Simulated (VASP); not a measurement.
A run of VASP 6.6.1:

File INCAR:

```
SYSTEM = Sn2Ir
ADDGRID  = .False.      
ALGO     = Normal         ! electronic algorithm
EDIFF    = 1E-8           ! SCF threshold, eV
ENCUT    = 900            ! plane-wave cutoff, eV
ISIF     = 2              ! what is computed and relaxed
ISMEAR   = 1              ! smearing method
LASPH    = .True.         ! aspherical terms in the spheres
LCHARG   = .False.        ! write CHGCAR
LMIXTAU  = .True.       
LREAL    = .False.        ! projectors in reciprocal space
LWAVE    = .False.        ! write WAVECAR
METAGGA  = R2SCAN         ! meta-GGA
NBANDS   = 16             ! bands
NELM     = 100            ! most SCF steps
PREC     = Accurate       ! precision mode
SIGMA    = 0.1            ! smearing width, eV
```

File KPOINTS:

```
k-points
0
Gamma
  15 15 15
  0 0 0
```

The input POSCAR:

```
Sn2Ir
1.0
    0.0000000000      3.1690000000      3.1690000000
    3.1690000000      0.0000000000      3.1690000000
    3.1690000000      3.1690000000      0.0000000000
Ir Sn
1 2
Direct
    0.0000000000      0.0000000000      0.0000000000
    0.7500000000      0.7500000000      0.7500000000
    0.2500000000      0.2500000000      0.2500000000
```

Potentials or basis: VASP PAW PBE potentials, release 64 (Ir, Sn).

Command:

```sh
$ cat potpaw_PBE.64/Ir/POTCAR potpaw_PBE.64/Sn/POTCAR > POTCAR
$ mpirun -np 1 vasp_std > vasp.out
```

Hardware: 1 thread of AMD EPYC 9R45 (Zen 5), on a shared host.

Problem. Estimate the wall time of this run.

Solution. Run time: 21 min on 1 thread of AMD EPYC 9R45 (Zen 5), with other jobs on the host, peak memory 0.55 GiB. Counts: scf iterations 19, k points 120.
